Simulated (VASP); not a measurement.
# Band-edge properties of ZnBr2 (C2/m)

The runs below take ZnBr2 at its given cell and follow the band edges through several levels. The start is a computed cell from the Materials Project.

Program: VASP 6.6.1. Level of theory: PBEsol; plane waves and PAW (Zn, Br), in the first sound run; inputs show where later runs differ. Results are calculated unless marked as measured.

This is a report of a sequence of runs, with most program output left out.

**1. Starting point**

The structure is monoclinic, space group C2/m (No. 12). Conventional cell: a = 6.321 Å, b = 4.281 Å, c = 7.066 Å, α = 90.00°, β = 100.11°, γ = 90.00°. Nearest to Zn lie 6 Br at 2.42 to 2.86 Å. Nearest to Br lie 3 Zn at 2.42 to 2.86 Å. Farther neighbours and most contacts between anions are not listed.

As a file:

```xyz
3
Lattice="3.1605 -2.1405 0.0000 3.1605 2.1405 0.0000 -1.2407 0.0000 6.9558" Properties=species:S:1:pos:R:3 pbc="T T T"
Zn    0.0000    0.0000    0.0000
Br    0.7031    0.0000    5.5063
Br    4.3771    0.0000    1.4496
```

**2. Relaxation of the atoms**

The cell is kept as given; the atoms are relaxed first, so that no residual force shifts the band edges.

The input, INCAR:

```
SYSTEM = ZnBr2
PREC = Accurate
ENCUT = 400
EDIFF = 1E-06
NELM = 100
ISMEAR = 0
SIGMA = 0.02
LREAL = .FALSE.
ALGO = Normal
GGA = PS
NBANDS = 19
LORBIT = 11
LWAVE = .FALSE.
LCHARG = .FALSE.
KPAR = 4
IBRION = 2
NSW = 40
ISIF = 2
EDIFFG = -0.005
```

The input, POSCAR:

```
ZnBr2
1.0
    3.1604700000     -2.1405320000      0.0000000000
    3.1604700000      2.1405320000      0.0000000000
   -1.2406700000      0.0000000000      6.9558430000
Zn Br
1 2
Direct
    0.0000000000      0.0000000000      0.0000000000
    0.2666130000      0.2666130000      0.7916030000
    0.7333870000      0.7333870000      0.2083970000
```

The input, KPOINTS:

```
Automatic mesh
0
Gamma
8 8 4
0 0 0
```

The projector-augmented-wave data sets are Zn and Br (PBE family, release 64).

Command:

```bash
mpirun -np 4 vasp_std
```

Run time: 37 s. Hardware: 4 MPI ranks of Intel Xeon 6975P-C (Granite Rapids), shared host; peak memory 0.99 GiB; 2.4 min of CPU time.

The gap is read on the k-mesh alone, so it is an upper bound where the band edges lie off the mesh. The PAW data sets were made with PBE, which is usual practice but a small mismatch for other functionals. The run keeps the 4 symmetry operations of its start, so it cannot find a distortion of lower symmetry.

The steps of the relaxation:

```tsv
step	energy less that of the first step (eV)	largest force (eV/Å)
1	0.0000	0.1969
2	-0.0031	0.1348
3	-0.0058	0.0361
4	-0.0058	0.0348
5	-0.0060	0.0309
6	-0.0064	0.0204
7	-0.0066	0.0019
```

The atoms that moved most (Å):

```tsv
atom	dx	dy	dz	length
Br2	0.017	0.000	0.037	0.041
Br3	-0.017	0.000	-0.037	0.041
```

The relaxed structure:

```xyz
3
Lattice="3.1605 -2.1405 0.0000 3.1605 2.1405 0.0000 -1.2407 0.0000 6.9558" Properties=species:S:1:pos:R:3 pbc="T T T"
Zn    0.0000    0.0000    0.0000
Br    0.7200    0.0000    5.5436
Br    4.3603    0.0000    1.4122
```

This step gave:

| Property | Result |
| --- | --- |
| SCF cycles | 42 |
| electrons | 26 |
| bands | 19 |
| irreducible k-points | 78 |
| symmetry operations | 4 |
| free energy (TOTEN) | -7.548 eV |
| Fermi energy | -1.140 eV |
| pressure | -1.682 GPa |
| metallic | no |
| valence top at k | 0.5, 0, 0.5 |
| conduction bottom at k | 0, 0, 0 |
| least direct gap at k | 0, 0, 0 |
| gap on the k-mesh | 3.085 eV |
| least direct gap on the k-mesh | 3.180 eV |

The relaxation ends 2.2 meV an atom lower, with a largest force of 0.0019 eV/Å.

**3. Bands on a dense mesh**

A dense even mesh and a path are solved together, since either alone can miss a band edge.

Edit INCAR of step 2 so:

```diff
@@ -10,3 +10,3 @@
 GGA = PS
-NBANDS = 19
+NBANDS = 26
 LORBIT = 11
@@ -15,5 +15,2 @@
 KPAR = 4
-IBRION = 2
-NSW = 40
 ISIF = 2
-EDIFFG = -0.005
```

The input, POSCAR:

```
ZnBr2
1.0
    3.1604700000     -2.1405320000      0.0000000000
    3.1604700000      2.1405320000      0.0000000000
   -1.2406700000      0.0000000000      6.9558430000
Zn Br
1 2
Direct
    0.0000000000      0.0000000000      0.0000000000
    0.2703384834      0.2703384834      0.7969717345
    0.7296615166      0.7296615166      0.2030282655
```

The input, KPOINTS:

```
Automatic mesh
0
Gamma
12 12 6
0 0 0
```

The input, KPOINTS_OPT:

```
Line mode
24
Line-mode
Reciprocal
  0.00000000   0.00000000   0.00000000 GAMMA
 -0.50000000  -0.50000000   0.00000000 Y

 -0.50000000  -0.50000000   0.00000000 Y
 -0.52461403  -0.52461403   0.31338310 F

 -0.52461403  -0.52461403   0.31338310 F
 -0.50000000  -0.50000000   0.50000000 L

 -0.50000000  -0.50000000   0.50000000 L
 -0.65026107  -0.34973893   0.50000000 I

 -0.34973893   0.34973893   0.50000000 I1
  0.00000000   0.00000000   0.50000000 Z

  0.00000000   0.00000000   0.50000000 Z
 -0.47538597  -0.47538597   0.68661690 F1

 -0.50000000  -0.50000000   0.00000000 Y
 -0.63167368  -0.36832632   0.00000000 X1

 -0.36832632   0.36832632   0.00000000 X
  0.00000000   0.00000000   0.00000000 GAMMA

  0.00000000   0.00000000   0.00000000 GAMMA
 -0.50000000   0.00000000   0.00000000 N

 -0.50000000   0.00000000   0.50000000 M
  0.00000000   0.00000000   0.00000000 GAMMA
```

Command:

```bash
mpirun -np 4 vasp_std
```

It took 58 s on 4 MPI ranks; peak memory 2.5 GiB; 3.8 min of CPU time.

Numbers from this step:

```
SCF cycles                        : 13
bands                             : 26
irreducible k-points              : 242
Fermi energy                      : -1.163 eV
pressure                          : -1.669 GPa
least gap on mesh and path        : 3.085 eV
least direct gap on mesh and path : 3.180 eV
```

The electronic bands at the labelled points (eV, zero at the valence-band top; v1 is the highest filled band, c1 the lowest empty one):

```tsv
point	v4	v3	v2	v1	c1	c2	c3	c4
Γ	-0.50	-0.32	-0.16	-0.10	3.08	4.97	6.41	8.23
0.52 of the way	-1.53	-1.19	-0.41	-0.29	4.11	5.60	7.60	7.88
Y	-2.17	-1.40	-0.59	-0.26	3.29	5.55	7.41	7.65
0.48 of the way	-2.16	-1.40	-0.60	-0.30	3.33	5.63	7.49	7.71
F	-2.14	-1.39	-0.63	-0.41	3.43	5.82	7.76	7.86
0.48 of the way	-2.14	-1.40	-0.64	-0.45	3.46	5.89	7.94	7.98
L	-2.14	-1.41	-0.65	-0.46	3.47	5.92	7.97	8.12
0.48 of the way	-2.32	-1.59	-0.61	-0.37	3.75	6.41	7.62	8.40
I	-2.46	-1.94	-0.47	-0.33	4.28	7.36	7.49	8.48
jump to I1	-2.46	-1.94	-0.47	-0.33	4.28	7.36	7.49	8.48
0.48 of the way	-1.57	-1.23	-0.50	-0.28	4.51	7.06	7.32	7.54
Z	-0.48	-0.35	-0.35	-0.14	3.69	4.99	6.44	7.63
0.52 of the way	-1.45	-1.13	-0.53	-0.42	4.21	6.09	7.59	7.82
F1	-2.14	-1.39	-0.63	-0.41	3.43	5.82	7.76	7.86
jump to Y	-2.17	-1.40	-0.59	-0.26	3.29	5.55	7.41	7.65
0.48 of the way	-2.29	-1.49	-0.63	-0.25	3.52	5.96	7.49	7.64
X1	-2.45	-1.78	-0.59	-0.36	4.07	7.02	7.53	8.07
jump to X	-2.45	-1.78	-0.59	-0.36	4.07	7.02	7.53	8.07
0.48 of the way	-1.77	-1.34	-0.71	-0.15	4.60	6.81	7.64	8.92
Γ	-0.50	-0.32	-0.16	-0.10	3.08	4.97	6.41	8.23
0.52 of the way	-1.55	-0.89	-0.25	-0.08	4.13	5.96	7.03	8.61
N	-1.87	-0.89	-0.54	-0.05	3.85	6.38	8.26	8.58
jump to M	-1.84	-0.80	-0.34	0.00	3.61	6.01	7.85	7.98
0.52 of the way	-1.45	-0.79	-0.21	-0.07	4.17	5.72	6.78	8.59
Γ	-0.50	-0.32	-0.16	-0.10	3.08	4.97	6.41	8.23
```

Of the projections kept (Zn, Br), the largest for each band there; the rest of the weight can lie on other orbitals:

```tsv
point	v4	v3	v2	v1	c1	c2	c3	c4
Γ	Br 0.89	Br 0.98	Br 0.85	Br 1.00	Zn 0.51	Zn 0.63	Zn 0.71	Br 0.62
Y	Br 0.90	Br 0.93	Br 0.90	Br 0.87	Zn 0.59	Zn 0.50	Br 0.71	Zn 0.52
F	Br 0.90	Br 0.93	Br 0.90	Br 0.87	Zn 0.58	Zn 0.50	Br 0.71	Zn 0.51
L	Br 0.90	Br 0.93	Br 0.90	Br 0.87	Zn 0.58	Zn 0.51	Zn 0.51	Br 0.72
I	Br 0.82	Br 0.89	Br 0.94	Br 0.89	Zn 0.52	Br 0.52	Zn 0.51	Br 0.62
I1	Br 0.82	Br 0.89	Br 0.94	Br 0.89	Zn 0.52	Br 0.52	Zn 0.51	Br 0.62
```

At this level the gap is 3.08 eV. At -1.7 GPa the cell is away from the equilibrium volume of this level: left free, it would shrink.

**4. Effective masses**

Masses follow from the curvature at each edge; two step lengths test the parabola and the numerical noise.

The input, INCAR:

```
SYSTEM = ZnBr2
PREC = Accurate
ENCUT = 400
EDIFF = 1E-08
NELM = 100
ISMEAR = 0
SIGMA = 0.02
LREAL = .FALSE.
ALGO = Normal
GGA = PS
NBANDS = 19
LORBIT = 11
LWAVE = .FALSE.
LCHARG = .FALSE.
KPAR = 4
```

POSCAR is that of step 3.

The input, KPOINTS:

```
Automatic mesh
0
Gamma
8 8 4
0 0 0
```

The input, KPOINTS_OPT:

```
points round the band edges
26
Reciprocal
  0.5000000000   0.0000000000   0.5000000000 1
  0.0000000000   0.0000000000   0.0000000000 1
  0.4959759646  -0.0040240354   0.5015796701 1
  0.5040240354   0.0040240354   0.4984203299 1
  0.5027254100  -0.0027254100   0.5000000000 1
  0.4972745900   0.0027254100   0.5000000000 1
  0.5000000000   0.0000000000   0.4911435456 1
  0.5000000000   0.0000000000   0.5088564544 1
  0.4849098673  -0.0150901327   0.5059237629 1
  0.5150901327   0.0150901327   0.4940762371 1
  0.5102202875  -0.0102202875   0.5000000000 1
  0.4897797125   0.0102202875   0.5000000000 1
  0.5000000000   0.0000000000   0.4667882961 1
  0.5000000000   0.0000000000   0.5332117039 1
 -0.0040240354  -0.0040240354   0.0015796701 1
  0.0040240354   0.0040240354  -0.0015796701 1
  0.0027254100  -0.0027254100   0.0000000000 1
 -0.0027254100   0.0027254100   0.0000000000 1
  0.0000000000   0.0000000000  -0.0088564544 1
  0.0000000000   0.0000000000   0.0088564544 1
 -0.0150901327  -0.0150901327   0.0059237629 1
  0.0150901327   0.0150901327  -0.0059237629 1
  0.0102202875  -0.0102202875   0.0000000000 1
 -0.0102202875   0.0102202875   0.0000000000 1
  0.0000000000   0.0000000000  -0.0332117039 1
  0.0000000000   0.0000000000   0.0332117039 1
```

Command:

```bash
mpirun -np 4 vasp_std
```

Run time: 15 s. Hardware: 4 MPI ranks; peak memory 1.1 GiB.

This step gave:

| Property | Result |
| --- | --- |
| SCF cycles | 17 |
| bands | 19 |
| irreducible k-points | 78 |
| Fermi energy | -1.140 eV |
| pressure | -1.673 GPa |

Central differences; holes have negative curvature. Effective masses along the Cartesian axes:

```tsv
edge	band from the gap	direction	step (Å⁻¹)	mass (electron masses)
VBM	-1	x	0.008	-0.6539
VBM	-1	y	0.008	-2.39
VBM	-1	z	0.008	-4.526
VBM	-1	x	0.03	-0.6501
VBM	-1	y	0.03	-2.338
VBM	-1	z	0.03	-4.324
CBM	1	x	0.008	0.2888
CBM	1	y	0.008	0.3143
CBM	1	z	0.008	0.5167
CBM	1	x	0.03	0.29
CBM	1	y	0.03	0.3154
CBM	1	z	0.03	0.5188
```

The run ends at a pressure of -1.67 GPa, with forces up to 0.0016 eV/Å.

**5. Bands with spin-orbit coupling**

This step: PBEsol, spin-orbit coupling; plane waves and PAW (Zn, Br) (VASP 6.6.1).

Spin-orbit coupling can split and shift the band edges, more so for heavy elements, so the bands are solved again with spinors.

The input, INCAR:

```
SYSTEM = ZnBr2
PREC = Accurate
ENCUT = 400
EDIFF = 1E-06
NELM = 100
ISMEAR = 0
SIGMA = 0.02
LREAL = .FALSE.
ALGO = Normal
GGA = PS
LNONCOLLINEAR = .TRUE.
MAGMOM = 0 0 0 0 0 0 0 0 0
NBANDS = 38
GGA_COMPAT = .FALSE.
LASPH = .TRUE.
LSORBIT = .TRUE.
LORBIT = 11
LWAVE = .FALSE.
LCHARG = .FALSE.
KPAR = 4
ISIF = 2
```

POSCAR is that of step 4.

KPOINTS is that of step 4.

The input, KPOINTS_OPT:

```
Line mode
16
Line-mode
Reciprocal
  0.00000000   0.00000000   0.00000000 GAMMA
 -0.50000000  -0.50000000   0.00000000 Y

 -0.50000000  -0.50000000   0.00000000 Y
 -0.52461403  -0.52461403   0.31338310 F

 -0.52461403  -0.52461403   0.31338310 F
 -0.50000000  -0.50000000   0.50000000 L

 -0.50000000  -0.50000000   0.50000000 L
 -0.65026107  -0.34973893   0.50000000 I

 -0.34973893   0.34973893   0.50000000 I1
  0.00000000   0.00000000   0.50000000 Z

  0.00000000   0.00000000   0.50000000 Z
 -0.47538597  -0.47538597   0.68661690 F1

 -0.50000000  -0.50000000   0.00000000 Y
 -0.63167368  -0.36832632   0.00000000 X1

 -0.36832632   0.36832632   0.00000000 X
  0.00000000   0.00000000   0.00000000 GAMMA

  0.00000000   0.00000000   0.00000000 GAMMA
 -0.50000000   0.00000000   0.00000000 N

 -0.50000000   0.00000000   0.50000000 M
  0.00000000   0.00000000   0.00000000 GAMMA
```

Command:

```bash
mpirun -np 4 vasp_ncl
```

Wall time 1.9 min (4 MPI ranks); peak memory 2.5 GiB.

LASPH is on here and off in the session's scalar semilocal runs, so a comparison with those holds both changes.

This step gave:

```yaml
scf_cycles: 13
bands: 38
free_energy_toten: -7.611 eV
fermi_energy: -1.059 eV
pressure: -1.666 GPa
least_gap_on_mesh_and_path: 3.025 eV
least_direct_gap_on_mesh_and_path: 3.084 eV
```

The spin moment in the PAW sphere vanishes on all atoms.

On-site spin-orbit energy by atom:

```tsv
atom	on-site spin-orbit energy (eV)
Zn1	-0.0077
Br2	-0.0566
Br3	-0.0566
```

The electronic bands at the labelled points (eV, zero at the valence-band top; v1 is the highest filled band, c1 the lowest empty one):

```tsv
point	v4	v3	v2	v1	c1	c2	c3	c4
Γ	-0.17	-0.17	-0.06	-0.06	3.03	3.03	4.90	4.90
0.53 of the way	-0.58	-0.58	-0.25	-0.25	4.03	4.03	5.54	5.54
Y	-0.72	-0.72	-0.27	-0.27	3.23	3.23	5.49	5.49
0.47 of the way	-0.73	-0.73	-0.30	-0.30	3.27	3.27	5.56	5.56
F	-0.77	-0.77	-0.40	-0.40	3.37	3.37	5.75	5.75
0.47 of the way	-0.79	-0.79	-0.43	-0.43	3.40	3.40	5.82	5.82
L	-0.80	-0.80	-0.45	-0.45	3.42	3.42	5.85	5.85
0.47 of the way	-0.70	-0.70	-0.40	-0.40	3.68	3.68	6.32	6.32
I	-0.54	-0.54	-0.38	-0.38	4.22	4.22	7.30	7.30
jump to I1	-0.54	-0.54	-0.38	-0.38	4.22	4.22	7.30	7.30
0.47 of the way	-0.59	-0.59	-0.29	-0.29	4.46	4.46	6.98	6.98
Z	-0.24	-0.24	-0.14	-0.14	3.63	3.63	4.93	4.93
0.47 of the way	-0.63	-0.63	-0.38	-0.38	4.21	4.21	5.94	5.94
F1	-0.77	-0.77	-0.40	-0.40	3.37	3.37	5.75	5.75
jump to Y	-0.72	-0.72	-0.27	-0.27	3.23	3.23	5.49	5.49
0.47 of the way	-0.73	-0.73	-0.28	-0.28	3.45	3.45	5.87	5.87
X1	-0.66	-0.66	-0.41	-0.41	4.01	4.01	6.95	6.95
jump to X	-0.66	-0.66	-0.41	-0.41	4.01	4.01	6.95	6.95
0.47 of the way	-0.79	-0.79	-0.20	-0.20	4.55	4.55	6.79	6.79
Γ	-0.17	-0.17	-0.06	-0.06	3.03	3.03	4.90	4.90
0.47 of the way	-0.36	-0.36	-0.06	-0.06	4.04	4.04	5.82	5.82
N	-0.65	-0.65	-0.07	-0.07	3.80	3.80	6.32	6.32
jump to M	-0.48	-0.48	0.00	0.00	3.55	3.55	5.95	5.95
0.47 of the way	-0.37	-0.37	-0.04	-0.04	4.11	4.11	5.68	5.68
Γ	-0.17	-0.17	-0.06	-0.06	3.03	3.03	4.90	4.90
```

Of the projections kept (Zn, Br), the largest for each band there; the rest of the weight can lie on other orbitals:

```tsv
point	v4	v3	v2	v1	c1	c2	c3	c4
Γ	Br 0.86	Br 0.86	Br 0.99	Br 0.99	Zn 0.51	Zn 0.51	Zn 0.63	Zn 0.63
Y	Br 0.89	Br 0.89	Br 0.88	Br 0.88	Zn 0.59	Zn 0.59	Zn 0.50	Zn 0.50
F	Br 0.89	Br 0.89	Br 0.88	Br 0.88	Zn 0.58	Zn 0.58	Zn 0.50	Zn 0.50
L	Br 0.89	Br 0.89	Br 0.88	Br 0.88	Zn 0.58	Zn 0.58	Zn 0.51	Zn 0.51
I	Br 0.94	Br 0.94	Br 0.89	Br 0.89	Zn 0.52	Zn 0.52	Br 0.52	Br 0.52
I1	Br 0.94	Br 0.94	Br 0.89	Br 0.89	Zn 0.52	Zn 0.52	Br 0.52	Br 0.52
```

**6. Effective masses with spin-orbit coupling**

The masses are taken again with the coupling, at the edges of the step before.

Edit INCAR of step 5 so:

```diff
@@ -3,3 +3,3 @@
 ENCUT = 400
-EDIFF = 1E-06
+EDIFF = 1E-08
 NELM = 100
@@ -20,2 +20 @@
 KPAR = 4
-ISIF = 2
```

POSCAR is that of step 5.

KPOINTS is that of step 5.

The input, KPOINTS_OPT:

```
points round the band edges
26
Reciprocal
  0.5000000000   0.0000000000   0.5000000000 1
  0.0000000000   0.0000000000   0.0000000000 1
  0.4959759646  -0.0040240354   0.5015796701 1
  0.5040240354   0.0040240354   0.4984203299 1
  0.5027254100  -0.0027254100   0.5000000000 1
  0.4972745900   0.0027254100   0.5000000000 1
  0.5000000000   0.0000000000   0.4911435456 1
  0.5000000000   0.0000000000   0.5088564544 1
  0.4849098673  -0.0150901327   0.5059237629 1
  0.5150901327   0.0150901327   0.4940762371 1
  0.5102202875  -0.0102202875   0.5000000000 1
  0.4897797125   0.0102202875   0.5000000000 1
  0.5000000000   0.0000000000   0.4667882961 1
  0.5000000000   0.0000000000   0.5332117039 1
 -0.0040240354  -0.0040240354   0.0015796701 1
  0.0040240354   0.0040240354  -0.0015796701 1
  0.0027254100  -0.0027254100   0.0000000000 1
 -0.0027254100   0.0027254100   0.0000000000 1
  0.0000000000   0.0000000000  -0.0088564544 1
  0.0000000000   0.0000000000   0.0088564544 1
 -0.0150901327  -0.0150901327   0.0059237629 1
  0.0150901327   0.0150901327  -0.0059237629 1
  0.0102202875  -0.0102202875   0.0000000000 1
 -0.0102202875   0.0102202875   0.0000000000 1
  0.0000000000   0.0000000000  -0.0332117039 1
  0.0000000000   0.0000000000   0.0332117039 1
```

Command:

```bash
mpirun -np 4 vasp_ncl
```

The job ended after 86 s (4 MPI ranks; peak memory 2.5 GiB; 5.6 min of CPU time).

Numbers from this step:

* SCF cycles: 18
* Fermi energy: -1.060 eV
* pressure: -1.657 GPa

The spin moment in the PAW sphere vanishes on all atoms.

On-site spin-orbit energy by atom:

```tsv
atom	on-site spin-orbit energy (eV)
Zn1	-0.0077
Br2	-0.0565
Br3	-0.0565
```

Central differences; holes have negative curvature. Effective masses along the Cartesian axes:

```tsv
edge	band from the gap	direction	step (Å⁻¹)	mass (electron masses)
VBM	-1	x	0.008	-0.7301
VBM	-2	x	0.008	-0.7301
VBM	-1	y	0.008	-2.372
VBM	-2	y	0.008	-2.372
VBM	-1	z	0.008	-3.516
VBM	-2	z	0.008	-3.516
VBM	-1	x	0.03	-0.727
VBM	-2	x	0.03	-0.727
VBM	-1	y	0.03	-2.333
VBM	-2	y	0.03	-2.333
VBM	-1	z	0.03	-3.421
VBM	-2	z	0.03	-3.421
CBM	1	x	0.008	0.2878
CBM	2	x	0.008	0.2878
CBM	1	y	0.008	0.3136
CBM	2	y	0.008	0.3136
CBM	1	z	0.008	0.5145
CBM	2	z	0.008	0.5145
CBM	1	x	0.03	0.289
CBM	2	x	0.03	0.289
CBM	1	y	0.03	0.3147
CBM	2	y	0.03	0.3147
CBM	1	z	0.03	0.5166
CBM	2	z	0.03	0.5166
```

**7. Dielectric tensor, Born charges and zone-centre modes**

This step: PBEsol; plane waves and PAW (Zn, Br) (VASP 6.6.1).

Perturbation theory gives the screening, the Born charges and the zone-centre modes; it wants a tight threshold.

The input, INCAR:

```
SYSTEM = ZnBr2
PREC = Accurate
ENCUT = 400
EDIFF = 1E-08
NELM = 100
ISMEAR = 0
SIGMA = 0.02
LREAL = .FALSE.
ALGO = Normal
GGA = PS
NBANDS = 19
LORBIT = 11
LWAVE = .FALSE.
LCHARG = .FALSE.
KPAR = 4
IBRION = 8
LEPSILON = .TRUE.
```

POSCAR is that of step 6.

The input, KPOINTS:

```
Automatic mesh
0
Gamma
12 12 6
0 0 0
```

Command:

```bash
mpirun -np 4 vasp_std
```

Run time: 9.5 min. Hardware: 4 MPI ranks; peak memory 5.2 GiB; 38 min of CPU time.

Energies printed during the response cycles are not total energies of the cell. With imaginary modes the cell is no minimum, so the ionic parts of its dielectric, piezoelectric and elastic tensors have no meaning.

This step gave:

- bands: 19
- irreducible k-points: 242
- pressure of the cell: -1.674 GPa
- largest force of the cell: 0.001559 eV/Å
- Fermi energy: -1.141 eV

Electronic dielectric tensor with local fields:

```
 4.05  0.00 -0.05
 0.00  3.92  0.00
-0.05  0.00  2.69
```

Ionic part of the static dielectric tensor:

```
5.47 0.00 1.29
0.00 0.00 0.00
1.29 0.00 0.62
```

Born effective charge (e), principal values of the symmetric part by kind of site:

```tsv
atom	atoms with these values	low	middle	high	mean
Zn1	1	1.06	2.67	2.83	2.19
Br2	2	-1.42	-1.33	-0.53	-1.09
```

In full for Zn1:

```
 2.67  0.00  0.02
 0.00  2.83  0.00
-0.07  0.00  1.06
```

Lines of the infrared spectrum (strongest = 100):

```tsv
position (cm⁻¹)	squared mode dipole, relative
71	0.0
72	0.0
97	100
155	0.0
251	82
```

Transverse limit, no LO-TO splitting. The modes at Γ (shares of kinetic energy by element, %) (negative means imaginary):

```tsv
mode	frequency (cm⁻¹)	symmetry	IR	Zn %	Br %
1	-73.0	Au	0.17	69	31
2	-1.7	acoustic	2.9e-5	27	73
3	0.0	acoustic	1.4e-9	29	71
4	1.7	acoustic	9.2e-5	31	69
5	71.2	Bg	0	0	100
6	72.3	Ag	0	0	100
7	97.3	Bu	0.098	73	27
8	154.8	Ag	0	0	100
9	251.0	Bu	0.080	71	29
```

Displacements in mode 1 (-73.0 cm⁻¹), the largest set to 1:
```
Zn1  0.00 -1.00  0.00
Br2  0.00  0.43  0.00
Br3  0.00  0.43  0.00
```

Displacements in mode 8 (154.8 cm⁻¹), the largest set to 1:
```
Zn1  0.00  0.00  0.00
Br2  0.42  0.00 -1.00
Br3 -0.42  0.00  1.00
```

(Part 1 of 3 ends here.)

[Lines on the potential files, build, host, timing and source positions are cut from VASP's logs without a mark.]

[Logs are printed without paths, hosts, clocks, repeated set-up lines and the standing remarks that a program may print on its own settings, such as how far it seeks lower states.]

[Hosts, paths, dates, database ids (printed as entryN), source tags and the programs' standing remarks are cut or masked in the printed files.]

[In band tables of VASP the shares of atoms and orbitals are scaled to a sum of 1 inside the atoms' spheres.]

[Gaps and slopes under strain along one axis are those of the sampled path and mesh points; where strain splits equal valleys, another of them can be the edge.]
